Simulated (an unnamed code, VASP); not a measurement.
# Li2S: VASP beside the unnamed code

Wanted: the spread between two codes on one cell, functional and k mesh. The cell is taken from a series of VASP runs on this material, whose earlier steps may have relaxed, scaled or displaced it; both programs get it as it stands.

Main program and level: unnamed code; plane waves, with VASP 6.6.1 beside it; relaxation of cell and atoms at r2SCAN.

### Step 1. The starting structure

The structure is cubic, space group Fm-3m (No. 225). The conventional cell has a = 5.678 Å, b = 5.678 Å, c = 5.678 Å, α = 90.00°, β = 90.00°, γ = 90.00°. Nearest to S lie 8 Li at 2.46 Å. Li has 4 S at 2.46 Å nearest. Farther neighbours and most contacts between anions are not listed.

### Step 2. The unnamed code: relaxation of cell and atoms, r2SCAN

The unnamed code runs on its default PAW (the set named soft_2) files.

The relaxed volume is the usual yardstick between codes: its relative difference is about their pressure difference at one cell divided by the bulk modulus.

The input, input.yaml:

```yaml
crystal:
  lattice:
    - [0.0, 2.8388210485, 2.8388210485]
    - [2.8388210485, 0.0, 2.8388210485]
    - [2.8388210485, 2.8388210485, 0.0]
  atoms:
    - { symbol: S, position: [0.0, 0.0, 0.0] }
    - { symbol: Li, position: [0.75, 0.75, 0.75] }
    - { symbol: Li, position: [0.25, 0.25, 0.25] }
hamiltonian:
  xc: r2scan
  pseudopotentials: { kind: paw }
kpoints:
  mp_grid: { grid: [12, 12, 12] }
scf:
  occupations: { method: methfessel_paxton, width: 0.15 }
relax:
  f_tol: 0.01
  max_steps: 60
  cell: { stress_tol: 0.05 }
output:
  forces: true
  stress: true
```

Started as:

```console
$ dft run input.yaml --threads 4 --pin off --max-ram 9216MiB --backend cpu --events-out ev --progress --plain --runs-dir out
```

Numbers of over 12 decimals in the logs are rounded to 6 here.

Log:

```text
Engine: dft, x86_64-unknown-linux-gnu
Pseudopotentials: kind: paw
Pseudopotential: S, paw, valence charge 6, recommended cutoff 500 eV (meta_gga), S.paw
Pseudopotential: Li, paw, valence charge 3, recommended cutoff 500 eV (meta_gga), Li.paw
Functional definition: r2SCAN
  parameter k0 = 0.174
  parameter k1 = 0.065
  parameter a1 = 4.9479
  exchange = r2scan_x(k0 = k0, k1 = k1, a1 = a1)
  correlation = r2scan_c
Crystal: 3 atoms, lattice volume = 45.756 Å³
Basis set: ecut = 500 eV, 1211 PW (Γ), exchange–correlation on 120×120×120 points (64 copies of the dense FFT grid, shifted against one another)
Bands: 10, of which v1, the nominal top of the filled ones, is band 6 counted from 1 (5 counted from 0)
Symmetry: 48 space group operations
Space group: Fm-3m (ITA 225), of the structure as read, at distance tolerance 3.6e-5 Å
k-points: 72 of 1728
Non-local potential: S, projectors of the file, l = 0: 2, l = 1: 2, l = 2: 2
Non-local potential: Li, projectors of the file, l = 0: 3, l = 1: 2, l = 2: 1
PAW form: soft (Blöchl's): semilocal exchange-correlation on the pseudo side does not see the compensation charge
PAW frozen core: S, regenerated for the run's functional (the file was generated under x = pbe(κ = 0.804, μ = 0.219515), c = pbe(β = 0.066725))
PAW one-centre angular grid: S, 302 points (default); XC on 160 Gauss nodes
PAW one-centre angular grid: Li, 302 points (default); XC on 327 of its mesh's 2665 points in the sphere
Initial density: superposition of atomic densities (neutral atoms: chi_scale 0, normalization atom), corrected by the library's trained network
Initial wavefunctions: pseudopotential atomic-orbital guess
Functional: x = r2scan, c = r2scan; τ floored in thin density (d = 2e-4 eV/Å³)
SCF iter   1: F=—  HF=-1320.550144 eV  |F-HF|=—  |Δ(HF+E_count)|=         —  Δρ=3.62e-3  dr2=2.92e-3  dr2_τ=6.99e-3  ethr=1.77e-3  ⟨swp⟩=5.1  Hψ=4573  notcnv=0
preconditioner: auto → none  [insulator: Δε(μ)=3.843 eV  Ē_g=11.802 eV  σ=0.150 eV  W_gap=1.00  n_scr=8 (ndim 8)  ℏωp=15.5 eV  f_vac=0.002  D(μ)=-0.00/eV (n_scr^D=0)  ε∞_Penn≈2.7]
SCF iter   2: F=—  HF=-1320.615421 eV  |F-HF|=—  |Δ(HF+E_count)|=   6.53e-2  S|Δr|=    0.00e0  Δρ=2.02e-3  dr2=1.19e-3  dr2_τ=2.95e-5  ethr=2.44e-5  ⟨swp⟩=2.0  Hψ=2016  notcnv=0
SCF iter   3: F=—  HF=-1320.615819 eV  |F-HF|=—  |Δ(HF+E_count)|=   3.98e-4  S|Δr|=    0.00e0  Δρ=3.64e-4  dr2=1.02e-4  dr2_τ=9.51e-6  ethr=9.95e-6  ⟨swp⟩=2.1  Hψ=945  notcnv=0
SCF iter   4: F=—  HF=-1320.615836 eV  |F-HF|=—  |Δ(HF+E_count)|=   1.64e-5  S|Δr|=    0.00e0  Δρ=8.46e-5  dr2=2.17e-6  dr2_τ=2.40e-7  ethr=8.49e-7  ⟨swp⟩=2.0  Hψ=948  notcnv=0
SCF iter   5: F=—  HF=-1320.615842 eV  |F-HF|=—  |Δ(HF+E_count)|=   6.18e-6  S|Δr|=    0.00e0  Δρ=3.72e-5  dr2=6.01e-7  dr2_τ=4.63e-8  ethr=1.81e-8  ⟨swp⟩=2.6  Hψ=1074  notcnv=0
SCF iter   6: F=-1320.615842 eV  HF=-1320.615842 eV  |F-HF|=2.57e-8  |Δ(HF+E_count)|=   4.74e-7  S|Δr|=    0.00e0  Δρ=1.14e-5  dr2=7.93e-8  dr2_τ=3.67e-9  ethr=8.33e-10  ⟨swp⟩=3.0  Hψ=2836  notcnv=0
SCF 1 converged in 6 iterations: F = -1320.615842 eV  dr2 = 7.93e-8
  greatest PAW one-centre occupation: 0.999 electrons in one spin orbital (limit 2), on the Li atom at site 2 (counted from 0), in its partial waves of l = 0
relax step   1: F+E_penalty+E_count = -1320.61584230 eV  Δ(F+E_penalty+E_count) = +0.000e0 eV  max|allowed force component| = 1.696e-17 eV/Å  Δτ_max = 0.0000 Å  P = +0.295 GPa  Ω = 45.756 Å³  (6 SCF iters, dr2 threshold 1.00e-7 eV, accepted)
[...]
relax step   2: F+E_penalty+E_count = -1320.61607546 eV  Δ(F+E_penalty+E_count) = -2.332e-4 eV  max|allowed force component| = 3.778e-17 eV/Å  Δτ_max = 0.0000 Å  P = +0.105 GPa  Ω = 45.957 Å³  energy of the carried Pulay correction = -1.799e-5 eV  (3 SCF iters, dr2 threshold 2.17e-7 eV, accepted)
[...]
relax step   3: F+E_penalty+E_count = -1320.61610252 eV  Δ(F+E_penalty+E_count) = -2.706e-5 eV  max|allowed force component| = 4.009e-17 eV/Å  Δτ_max = 0.0000 Å  P = +0.001 GPa  Ω = 46.070 Å³  energy of the carried Pulay correction = -2.797e-5 eV  (3 SCF iters, dr2 threshold 2.76e-8 eV, accepted)
[...]
relax step   4: F+E_penalty+E_count = -1320.61613180 eV  Δ(F+E_penalty+E_count) = -2.928e-5 eV  max|allowed force component| = 6.630e-17 eV/Å  Δτ_max = 0.0000 Å  P = +0.001 GPa  Ω = 46.070 Å³  stress off target by 9.49e-4 GPa  SCF on the basis re-selected at this cell (its energy is not comparable with the rows above)  (4 SCF iters)
basis re-selected at this cell: Δ(F+E_penalty+E_count) = -2.928e-5 eV, ΔP = +0.000 GPa vs the last step (what re-selecting the basis moved, of the pressure what is left beyond the Pulay correction that the steps carried, after the strain that the cell walked since its last selection, with what the two solves' SCF thresholds leave and, on support functions, any second-order correction that the steps lacked; it is no m [...]
SCF converged after 4 iterations
Stability not checked: this state was not tested for a lower state beside it, because cold or Methfessel-Paxton smearing, or corrected tetrahedra, fill the levels in a way that the test cannot read (fill_not_monotonic; see scf.lower_state_search)
Free energy (F): -1320.616132 eV
Harris-Foulkes:  -1320.616132 eV  (|F-HF|=2.73e-12)
Internal energy: -1320.616132 eV  (E = F + TS)
E sigma→0 (E₀):  -1320.616132 eV
Fermi energy:    4.032023 eV
Step filling:    the computed levels leave a gap of 3.8736 eV = 25.8 smearing widths at the electron count; against every level under it full and every level over it empty, smearing changes F+E_penalty+E_count by +5.77e-74 meV and its σ→0 estimate by -4.77e-72 meV
--- Per-component energies (eV) ---
  E_band       = -187.059934
  E_kinetic    = 152.809111
  E_local      = -368.273417  (includes V_loc(G=0)·N_el)
  E_nonlocal   = -38.376038
  E_hartree    = 112.156188
  E_xc         = -114.435209
  E_vxc        = -126.819391  (∫ρ·V_xc dr)
  E_paw        = -653.273008  (= ΣΔE_a)
  E_vpaw       = -37.083566  (= ΣTr[D̂ρ^β])
  E_aug_tail   = -0.000206  (compensation charges beyond the density's cutoff)
  E_vtau       = 6.371158  (kinetic-family band-sum trace: ∫τ·v_τ [+ j·A + Jᵃ·Aᵃ] dr)
  E_ewald      = -411.113786
  E_core_change = -0.109767  (= ΣΔE_core)
  E_smearing   = 0.000000  (= −TS)
  E_closure    = -0.000000  (closes the sum)
  Σ components = -1320.616132   (vs F -1320.616132, Δ=0.00e0)
--- Forces (eV/Å), atoms counted from 1 ---
  atom   1  S     -0.00000000     0.00000000     0.00000000
  atom   2  Li     0.00000000     0.00000000     0.00000000
  atom   3  Li    -0.00000000    -0.00000000     0.00000000
  max |Σ_I F_I| component: 2.08e-17 eV/Å
--- Stress (GPa, compression-positive) ---
        0.000949      -0.000000      -0.000000
       -0.000000       0.000949      -0.000000
       -0.000000       0.000000       0.000949
  P = ⅓ Tr σ = 0.0009 GPa (0.009 kbar)
--- Relaxed structure (3 steps of the walk, 3 accepted, 1 SCFs on fresh bases) ---
  F+E_penalty+E_count = -1320.61613180 eV   max|allowed force component| = 6.630e-17 eV/Å   (the final SCF, on the basis selected at the relaxed cell)
  cell:  # Å, volume = 46.0699 Å³
    - [0, 2.845307, 2.845307]
    - [2.845307, 0, 2.845307]
    - [2.845307, 2.845307, 0]
  atoms:
    - { symbol: S, position: [0, 0, 0] }
    - { symbol: Li, position: [0.75, 0.75, 0.75] }
    - { symbol: Li, position: [0.25, 0.25, 0.25] }
```

Run time: 2.7 s. Hardware: 4 threads of Intel Xeon Platinum 8488C (Sapphire Rapids), shared host; peak memory 0.56 GiB; 9 s of CPU time.

### Step 3. VASP: relaxation of cell and atoms, r2SCAN

The same cell, functional, mesh and smearing now go to VASP, with its own data sets and cutoff.

Lines of VASP's logs that name or quote its potential files are left out.

The input, INCAR:

```
SYSTEM = Li2S
PREC = Accurate
ENCUT = 650
EDIFF = 1E-06
NELM = 100
ISMEAR = 1
SIGMA = 0.15
LREAL = .FALSE.
ALGO = Normal
METAGGA = R2SCAN
LASPH = .TRUE.
NBANDS = 12
LORBIT = 11
LWAVE = .FALSE.
LCHARG = .FALSE.
KPAR = 4
IBRION = 2
NSW = 50
ISIF = 3
EDIFFG = -0.006
```

The input, POSCAR:

```
Li2S
1.0
    0.0000000000      2.8388210485      2.8388210485
    2.8388210485      0.0000000000      2.8388210485
    2.8388210485      2.8388210485      0.0000000000
S Li
1 2
Direct
    0.0000000000      0.0000000000      0.0000000000
    0.7500000000      0.7500000000      0.7500000000
    0.2500000000      0.2500000000      0.2500000000
```

The input, KPOINTS:

```
Automatic mesh
0
Gamma
12 12 12
0 0 0
```

PAW data sets: S and Li_sv (PBE family, release 64).

Started as:

```console
$ mpirun -np 4 vasp_std
```

Log:

```text
[banner, memory and clock lines left out]
running    4 mpi-ranks, on    1 nodes
 distrk:  each k-point on    1 cores,    4 groups
 distr:  one band on    1 cores,    1 groups

 POSCAR found type information on POSCAR S Li
 POSCAR found :  2 types and       3 ions
|                                                                             |
|               ----> ADVICE to this user running VASP <----                  |
|                                                                             |
|     You enforced a specific xc type in the INCAR file but a different       |
|     [... a line on the potential file left out ...]
|     I HOPE YOU KNOW WHAT YOU ARE DOING!                                     |
|                                                                             |

 LDA part: xc-table for (None), standard interpolation
 POSCAR, INCAR and KPOINTS ok, starting setup
 FFT: planning ... GRIDC
 FFT: planning ... GRID_SOFT
 FFT: planning ... GRID
 WAVECAR not read
 entering main loop
       N       E                     dE             d eps       ncg     rms          rms(c)
DAV:   1     0.450971454957E+02    0.45097E+02   -0.61949E+03  1728   0.116E+03
DAV:   2    -0.113942372828E+02   -0.56491E+02   -0.53480E+02  2152   0.225E+02
DAV:   3    -0.191742637460E+02   -0.77800E+01   -0.77335E+01  3204   0.563E+01
DAV:   4    -0.194219647466E+02   -0.24770E+00   -0.24749E+00  2416   0.131E+01
DAV:   5    -0.194275272366E+02   -0.55625E-02   -0.55621E-02  2680   0.161E+00    0.407E+00
DAV:   6    -0.173523726971E+02    0.20752E+01   -0.76575E-01  2424   0.633E+00    0.404E+00
DAV:   7    -0.173757182221E+02   -0.23346E-01   -0.23879E-01  1912   0.298E+00    0.201E+00
DAV:   8    -0.173823287748E+02   -0.66106E-02   -0.12604E-02  1956   0.985E-01    0.463E-01
DAV:   9    -0.173832336962E+02   -0.90492E-03   -0.34862E-03  1944   0.529E-01    0.338E-01
DAV:  10    -0.173832458678E+02   -0.12172E-04   -0.21667E-04  2648   0.129E-01    0.171E-01
DAV:  11    -0.173832852811E+02   -0.39413E-04   -0.27643E-04  1932   0.132E-01    0.263E-01
DAV:  12    -0.173832693387E+02    0.15942E-04   -0.66715E-05  2000   0.739E-02    0.135E-02
DAV:  13    -0.173832691459E+02    0.19278E-06   -0.15324E-06  2176   0.140E-02
   1 F= -.17383269E+02 E0= -.17383629E+02  d E =-.173833E+02
 curvature:   0.00 expect dE= 0.000E+00 dE for cont linesearch  0.000E+00
 trial: gam= 0.00000 g(F)=  0.657E-50 g(S)=  0.608E-05 ort = 0.000E+00 (trialstep = 0.100E+01)
 search vector abs. value=  0.608E-05
 reached required accuracy - stopping structural energy minimisation
```

OUTCAR, selected parts (step 3):

```text
ion  position               nearest neighbor table
   1  0.000  0.000  0.000-   2 2.46   2 2.46   2 2.46   2 2.46   3 2.46   3 2.46   3 2.46   3 2.46

  LATTYP: Found a face centered cubic cell.
 ALAT       =     5.6776420970

 Subroutine GETGRP returns: Found 48 space group operations
 (whereof 48 operations were pure point group operations)

The static configuration has the point symmetry O_h .

 Found     72 irreducible k-points:

   k-points           NKPTS =     72   k-points in BZ     NKDIM =     72   number of bands    NBANDS=     12

   dimension x,y,z NGX =    36 NGY =   36 NGZ =   36
   dimension x,y,z NGXF=    72 NGYF=   72 NGZF=   72

   ENCUT  =  650.0 eV  47.77 Ry    6.91 a.u.   8.35  8.35  8.35*2*pi/ulx,y,z

   NELECT =      12.0000    total number of electrons

 k-points in reciprocal lattice and weights: Automatic mesh
   0.00000000  0.00000000  0.00000000       0.001
   0.08333333  0.00000000  0.00000000       0.005
   0.16666667  0.00000000  0.00000000       0.005
   0.25000000  0.00000000  0.00000000       0.005
   0.33333333  0.00000000  0.00000000       0.005
   0.41666667  0.00000000  0.00000000       0.005
   0.50000000  0.00000000  0.00000000       0.002
   0.08333333  0.08333333  0.00000000       0.003
   0.16666667  0.08333333  0.00000000       0.014
[...]
-0.33333333  0.50000000  0.16666667       0.007
  -0.25000000  0.50000000  0.25000000       0.003

 average (electrostatic) potential at core
       1 -90.6965       2 -66.1475       3 -66.1475

 E-fermi :   1.2957

 k-point     1 :       0.0000    0.0000    0.0000
  band No.  band energies     occupation
    ...
      2     -44.2987      2.00000
      3     -10.2477      2.00000
      4       1.2564      1.42729
      5       1.2564      1.42729
      6       1.2564      1.42701
      7       6.3497      0.00000
      8       8.1682      0.00000
      9       8.1682      0.00000
     10       8.1685      0.00000
     11      13.0376      0.00000
    ...

 k-point     2 :       0.0833    0.0000    0.0000
  band No.  band energies     occupation
    ...
      2     -44.2992      2.00000
      3     -10.2212      2.00000
      4       0.9745      2.00987
      5       1.2152      1.77878
      6       1.2153      1.77860
      7       6.5583      0.00000
      8       8.2864      0.00000
      9       8.2867      0.00000
     10       8.3402      0.00000
     11      12.4960      0.00000
    ...

 k-point     3 :       0.1667    0.0000    0.0000
  band No.  band energies     occupation
    ...
      2     -44.3011      2.00000
      3     -10.1467      2.00000
      4       0.3151      2.00000
      5       1.1087      2.07078
      6       1.1088      2.07078
      7       6.9976      0.00000
      8       8.5561      0.00000
      9       8.5564      0.00000
     10       8.8218      0.00000
     11      11.8779      0.00000
    ...

  Total       -0.0112252     -0.0112252     -0.0112252      0.0000000      0.0000000     -0.0000000
  in kB       -0.3930630     -0.3930630     -0.3930630      0.0000000      0.0000000     -0.0000000
  external PRESSURE =      -0.3930630 kB  Pullay stress =       0.0000000 kB

  energy-cutoff  :      650.00
  volume of cell :       45.76
      direct lattice vectors                 reciprocal lattice vectors
     0.000000000  2.838821048  2.838821048    -0.176129454  0.176129454  0.176129454
     2.838821048  0.000000000  2.838821048     0.176129454 -0.176129454  0.176129454
     2.838821048  2.838821048  0.000000000     0.176129454  0.176129454 -0.176129454

 POSITION                                       TOTAL-FORCE (eV/Angst)
 -----------------------------------------------------------------------------------
      0.00000      0.00000      0.00000        -0.000000      0.000000     -0.000000
      4.25823      4.25823      4.25823         0.000000     -0.000000      0.000000
      1.41941      1.41941      1.41941         0.000000      0.000000     -0.000000
 -----------------------------------------------------------------------------------
    total drift:                                0.000000      0.000000      0.000000

  FREE ENERGIE OF THE ION-ELECTRON SYSTEM (eV)
  ---------------------------------------------------
  free  energy   TOTEN  =       -17.3832691459 eV

  energy  without entropy=      -17.3843472223  energy(sigma->0) =      -17.38362850

 reached required accuracy - stopping structural energy minimisation

 total charge
# of ion       s       p       d       tot
------------------------------------------
    1        1.290   2.528   0.000   3.819
    2        2.017   0.018   0.000   2.036
    3        2.017   0.018   0.000   2.036
--------------------------------------------------
tot          5.325   2.564   0.000   7.890

[... 3 further parts left out ...]
```

Methfessel-Paxton smearing is not meant for a cell with a gap.

### Step 4. Side by side

Known differences besides the potentials themselves: VASP keeps PBE cores, the unnamed code makes them for the functional; both relaxations stop at a tolerance, which leaves soft axes loose, and VASP keeps its plane-wave basis; the cutoff is 500 eV in the unnamed code and 650 eV in VASP; the unnamed code adds a Pulay correction to the stress that steers its cell, VASP none. Total energies have different zeros and are not compared.

Both answers:

| quantity | unnamed code | VASP | difference |
| --- | --- | --- | --- |
| volume (Å³) | 46.07 | 45.76 | +0.69 % |
| edge a after relaxation, in the typed setting (Å) | 4.024 | 4.015 | +0.23 % |

The walks stopped with 0.00 GPa left in the unnamed code and -0.04 GPa in VASP; each walk ends within a tolerance, so the volume difference is uncertain by about these residues over the bulk modulus, most in soft cells.

### Step 5. What came out

```yaml
difference_in_volume_relaxation_of_cell_and_atoms_r2scan: 0.69 %
```

**Reading.** The difference in volume is 0.69 % (relaxation of cell and atoms, r2SCAN), within the 1.2 % picked in this series as the mark of a large difference, as far as the stopping tolerances let one tell. 1 further run of this series is not shown here. How closely two codes agree says nothing of how well the functional describes the real material.

[Lines on the potential files, build, host, timing and source positions are cut from VASP's logs without a mark.]

[Logs are printed without paths, hosts, clocks, repeated set-up lines and the standing remarks that a program may print on its own settings, such as how far it seeks lower states.]

[Hosts, paths, dates, database ids (printed as entryN), source tags and the programs' standing remarks are cut or masked in the printed files.]
